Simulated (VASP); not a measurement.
# GeTe2Pb (P4/mmm) in VASP: single point with PBEsol

Aim: the single point of GeTe2Pb with PBEsol.

Program: VASP 6.6.1. These are calculated values, not measurements. Logs are shortened: lines on timing, memory, paths and dates and some standing lists are left out, and cuts for length are marked.

**1. The cell of the first run**

Symmetry: P4/mmm, No. 123, tetragonal system. Conventional cell: a = 4.482 Å, b = 4.482 Å, c = 6.342 Å, α = 90.00°, β = 90.00°, γ = 90.00°. Ge (site symmetry 4/mmm) has 6 Te at 3.17 Å within 4.2 Å. Within 4.2 Å of Pb (site symmetry 4/mmm) lie 6 Te at 3.17 Å. Within 4.2 Å of Te (site symmetry 4/mmm) lie 4 Pb at 3.17 Å and 2 Ge at 3.17 Å. Te (site symmetry 4/mmm) has 4 Ge at 3.17 Å and 2 Pb at 3.17 Å within 4.2 Å.

**2. Single point, PBEsol, non-collinear spin, zero start, spin-orbit coupling**

File INCAR:

```
ALGO = Normal ; EDIFF = 1E-7
ENCUT = 520 ; GGA = PS
GGA_COMPAT = False ; ISIF = 2
ISMEAR = 0 ; LASPH = True
LCHARG = True ; LORBIT = 11
LORBMOM = True ; LREAL = False
LSORBIT = True ; LVHAR = True
LWAVE = False ; MAGMOM = 0 0 0 0 0 0 0 0 0 0 0 0
NBANDS = 54 ; NELM = 150
PREC = Accurate ; SIGMA = 0.05
```

File KPOINTS:

```
k-points
0
Gamma
  6 6 4
```

File POSCAR:

```
GeTe2Pb
1.0
    4.4816134775      0.0000000000      0.0000000000
    0.0000000000      4.4816134775      0.0000000000
    0.0000000000      0.0000000000      6.3419612607
Ge Pb Te
1 1 2
Direct
    0.0000000000      0.0000000000      0.0000000000
    0.5000000000      0.5000000000      0.5000000000
    0.0000000000      0.0000000000      0.5000000000
    0.5000000000      0.5000000000      0.0000000000
```

Potentials or basis: VASP PAW PBE potentials, release 64 (Ge_d, Pb_d, Te).

The run is started by

```console
$ cat potpaw_PBE.64/Ge_d/POTCAR potpaw_PBE.64/Pb_d/POTCAR potpaw_PBE.64/Te/POTCAR > POTCAR
$ mpirun -np 1 vasp_ncl > vasp.out
```

OUTCAR:

```text
EDIFF = 1E-7
   ENCUT = 520
   GGA = PS
   ISIF = 2
   ISMEAR = 0
   LASPH = True
   LORBIT = 11
   LREAL = False
   LSORBIT = True
   NELM = 150
   PREC = Accurate

 ion  position               nearest neighbor table
   1  0.000  0.000  0.000-   4 3.17   4 3.17   4 3.17   4 3.17   3 3.17   3 3.17
   2  0.500  0.500  0.500-   3 3.17   3 3.17   3 3.17   3 3.17   4 3.17   4 3.17
   3  0.000  0.000  0.500-   2 3.17   2 3.17   2 3.17   2 3.17   1 3.17   1 3.17
   4  0.500  0.500  0.000-   1 3.17   1 3.17   1 3.17   1 3.17   2 3.17   2 3.17

  LATTYP: Found a simple tetragonal cell.
 ALAT       =     4.4816134775
 C/A-ratio  =     1.4151067004

  Lattice vectors:

 A1 = (   4.4816134775,   0.0000000000,   0.0000000000)
 A2 = (   0.0000000000,   4.4816134775,   0.0000000000)
 A3 = (   0.0000000000,   0.0000000000,   6.3419612607)

Analysis of symmetry for initial positions (statically):
=====================================================================
 Subroutine PRICEL returns:
 Original cell was already a primitive cell.

 Routine SETGRP: Setting up the symmetry group for a
 simple tetragonal supercell.

 Subroutine GETGRP returns: Found 16 space group operations
 (whereof 16 operations were pure point group operations)
 out of a pool of 16 trial point group operations.

The static configuration has the point symmetry D_4h.

Analysis of symmetry for dynamics (positions and initial velocities):
=====================================================================
 Subroutine PRICEL returns:
 Original cell was already a primitive cell.

 Routine SETGRP: Setting up the symmetry group for a
 simple tetragonal supercell.

 Subroutine GETGRP returns: Found 16 space group operations
 (whereof 16 operations were pure point group operations)
 out of a pool of 16 trial point group operations.

The dynamic configuration has the point symmetry D_4h.

Analysis of structural, dynamic, and magnetic symmetry:
=====================================================================
 Subroutine PRICEL returns:
 Original cell was already a primitive cell.

 Routine SETGRP: Setting up the symmetry group for a
 simple tetragonal supercell.

 Subroutine GETGRP returns: Found 16 space group operations
 (whereof 16 operations were pure point group operations)
 out of a pool of 16 trial point group operations.

The overall configuration has the point symmetry D_4h.

 Subroutine INISYM returns: Found 16 space group operations
 (whereof 16 operations are pure point group operations),
 and found     1 'primitive' translations

----------------------------------------------------------------------------------------

                                     Primitive cell

  volume of cell :     127.3774

  direct lattice vectors                    reciprocal lattice vectors
     4.481613477  0.000000000  0.000000000     0.223133924  0.000000000  0.000000000
     0.000000000  4.481613477  0.000000000     0.000000000  0.223133924  0.000000000
     0.000000000  0.000000000  6.341961261     0.000000000  0.000000000  0.157679929

  length of vectors
     4.481613477  4.481613477  6.341961261     0.223133924  0.223133924  0.157679929

  position of ions in fractional coordinates (direct lattice)
     0.000000000  0.000000000  0.000000000
     0.500000000  0.500000000  0.500000000
     0.000000000  0.000000000  0.500000000
     0.500000000  0.500000000  0.000000000

  ion indices of the primitive-cell ions
   primitive index   ion index
                 1           1
                 2           2
                 3           3
                 4           4

----------------------------------------------------------------------------------------

 KPOINTS: k-points

Automatic generation of k-mesh.
 Grid dimensions read from file:
 generate k-points for:    6    6    4
[... 112 lines left out ...]
  ext. energy  EPLUGINS =         0.00000000
  ---------------------------------------------------
  free energy    TOTEN  =       -17.18776932 eV

  energy without entropy =      -17.18744629  energy(sigma->0) =      -17.18760780

 E-fermi :   5.2694     XC(G=0):  -9.4800

 val. band max:        5.2222237684   @ k =   0.5000   0.0000   0.5000
 cond. band min:       5.3167665212   @ k =   0.5000   0.0000   0.5000
 fundamental gap:      0.0945427527
 Fermi energy:         5.2694161237

 k-point     1 :       0.0000    0.0000    0.0000
  band No.  band energies     occupation
      1     -20.1689      1.00000
      2     -20.1689      1.00000
      3     -20.1682      1.00000
      4     -20.1682      1.00000
      5     -19.5855      1.00000
      6     -19.5855      1.00000
[... 1309 lines left out ...]
     51       6.7798      0.00000
     52       6.7798      0.00000

 [... further k-points ...]

 [bands above 52 left out]

------------------------ aborting loop because EDIFF is reached ----------------------------------------

  FORCE on cell =-STRESS in cart. coord.  units (eV):
  Direction    XX          YY          ZZ          XY          YZ          ZX
  --------------------------------------------------------------------------------------
  -------------------------------------------------------------------------------------
  Total       -2.2145310     -2.2145310     -2.1180461      0.0000000     -0.0000000      0.0000000
  in kB      -27.8547946    -27.8547946    -26.6411889      0.0000000     -0.0000000      0.0000000
  external PRESSURE =     -27.4502594 kB  Pullay stress =       0.0000000 kB

 VOLUME and BASIS-vectors are now :
 -----------------------------------------------------------------------------
  energy-cutoff  :      520.00
  volume of cell :      127.38
      direct lattice vectors                 reciprocal lattice vectors
     4.481613477  0.000000000  0.000000000     0.223133924  0.000000000  0.000000000
     0.000000000  4.481613477  0.000000000     0.000000000  0.223133924  0.000000000
     0.000000000  0.000000000  6.341961261     0.000000000  0.000000000  0.157679929

 POSITION                                       TOTAL-FORCE (eV/Angst)
 -----------------------------------------------------------------------------------
      0.00000      0.00000      0.00000         0.000000      0.000000      0.000000
      2.24081      2.24081      3.17098         0.000000      0.000000      0.000000
      0.00000      0.00000      3.17098         0.000000      0.000000      0.000000
      2.24081      2.24081      0.00000         0.000000      0.000000      0.000000
 -----------------------------------------------------------------------------------
    total drift:                                0.000000      0.000000      0.000000

  FREE ENERGIE OF THE ION-ELECTRON SYSTEM (eV)
  ---------------------------------------------------
  free  energy   TOTEN  =       -17.1877693211 eV

  energy  without entropy=      -17.1874462889  energy(sigma->0) =      -17.18760780

 orbital moment (x)

 # of ion     p       d       tot
 ----------------------------------------
  1         0.000   0.000   0.000
  2        -0.000   0.000   0.000
  3        -0.000   0.000  -0.000
  4        -0.000   0.000   0.000
 ----------------------------------------
           -0.000   0.000  -0.000

 orbital moment (y)

 # of ion     p       d       tot
 ----------------------------------------
  1        -0.000   0.000  -0.000
  2         0.000   0.000   0.000
  3        -0.000  -0.000  -0.000
  4         0.000  -0.000   0.000
 ----------------------------------------
           -0.000   0.000  -0.000

 orbital moment (z)

 # of ion     p       d       tot
 ----------------------------------------
  1         0.000  -0.000  -0.000
  2         0.000   0.000   0.000
  3         0.000   0.000   0.000
  4         0.000   0.000   0.000
 ----------------------------------------
            0.000   0.000   0.000

 Spin-Orbit-Coupling matrix elements

 Ion:    1  E_soc:     -0.0161091
 l=   1
     0.0000000    -0.0018925    -0.0014696
    -0.0018925     0.0000000    -0.0018925
    -0.0014696    -0.0018925     0.0000000
 l=   2
     0.0000000    -0.0001867     0.0000000    -0.0001867    -0.0007520
    -0.0001867     0.0000000    -0.0005605    -0.0001847    -0.0001844
     0.0000000    -0.0005605     0.0000000    -0.0005605     0.0000000
    -0.0001867    -0.0001847    -0.0005605     0.0000000    -0.0001844
    -0.0007520    -0.0001844     0.0000000    -0.0001844     0.0000000
 l=   3
     0.0000000     0.0000000     0.0000000     0.0000000     0.0000000     0.0000000     0.0000000
     0.0000000     0.0000000     0.0000000     0.0000000     0.0000000     0.0000000     0.0000000
     0.0000000     0.0000000     0.0000000     0.0000000     0.0000000     0.0000000     0.0000000
     0.0000000     0.0000000     0.0000000     0.0000000     0.0000000     0.0000000     0.0000000
[... 49 lines left out ...]
 l=   2
     0.0000000    -0.0000032     0.0000000    -0.0000032    -0.0000312
    -0.0000032     0.0000000     0.0000338    -0.0000136    -0.0000075
     0.0000000     0.0000338     0.0000000     0.0000338     0.0000000
    -0.0000032    -0.0000136     0.0000338     0.0000000    -0.0000075
    -0.0000312    -0.0000075     0.0000000    -0.0000075     0.0000000
 l=   3
     0.0000000     0.0000000     0.0000000     0.0000000     0.0000000     0.0000000     0.0000000
     0.0000000     0.0000000     0.0000000     0.0000000     0.0000000     0.0000000     0.0000000
     0.0000000     0.0000000     0.0000000     0.0000000     0.0000000     0.0000000     0.0000000
     0.0000000     0.0000000     0.0000000     0.0000000     0.0000000     0.0000000     0.0000000
     0.0000000     0.0000000     0.0000000     0.0000000     0.0000000     0.0000000     0.0000000
     0.0000000     0.0000000     0.0000000     0.0000000     0.0000000     0.0000000     0.0000000
     0.0000000     0.0000000     0.0000000     0.0000000     0.0000000     0.0000000     0.0000000

 total charge

# of ion       s       p       d       tot
------------------------------------------
    1        1.342   0.660   9.992  11.995
    2        1.429   0.647   9.835  11.911
    3        1.384   1.955   0.022   3.361
    4        1.384   1.923   0.021   3.328
--------------------------------------------------
tot          5.538   5.185  19.871  30.594

 magnetization (x)

# of ion       s       p       d       tot
------------------------------------------
    1        0.000   0.000   0.000   0.000
    2        0.000   0.000  -0.000  -0.000
    3        0.000  -0.000   0.000  -0.000
    4       -0.000  -0.000   0.000  -0.000
--------------------------------------------------
tot         -0.000  -0.000  -0.000  -0.000

 magnetization (y)

# of ion       s       p       d       tot
------------------------------------------
    1        0.000   0.000   0.000   0.000
    2       -0.000   0.000   0.000  -0.000
    3        0.000   0.000   0.000   0.000
    4       -0.000   0.000   0.000  -0.000
--------------------------------------------------
tot         -0.000   0.000   0.000  -0.000

 magnetization (z)

# of ion       s       p       d       tot
------------------------------------------
    1       -0.000  -0.000  -0.000  -0.000
    2        0.000   0.000  -0.000   0.000
    3        0.000   0.000  -0.000   0.000
    4       -0.000   0.000  -0.000   0.000
--------------------------------------------------
tot          0.000   0.000  -0.000   0.000
```

It took 3.5 min on 1 thread of Intel Xeon 6975P-C (Granite Rapids), shared host; peak memory 0.66 GiB.

Results:

```yaml
Free_energy: -17.1878 eV
Pressure: -2.7 GPa
Net_moment: 0.00 μB per cell
Valence_electrons_inside_the_program's_atomic_spheres: Ge 11.99; Pb 11.91; Te 3.36, 3.33
```

Moments on the atoms (μB; x, y, z):
```
Ge  0.00 0.00 0.00
Pb  0.00 0.00 0.00
Te  0.00 0.00 0.00
Te  0.00 0.00 0.00
```

Caveat: the PAW data sets were made with another functional, which shifts forces and pressure a little.
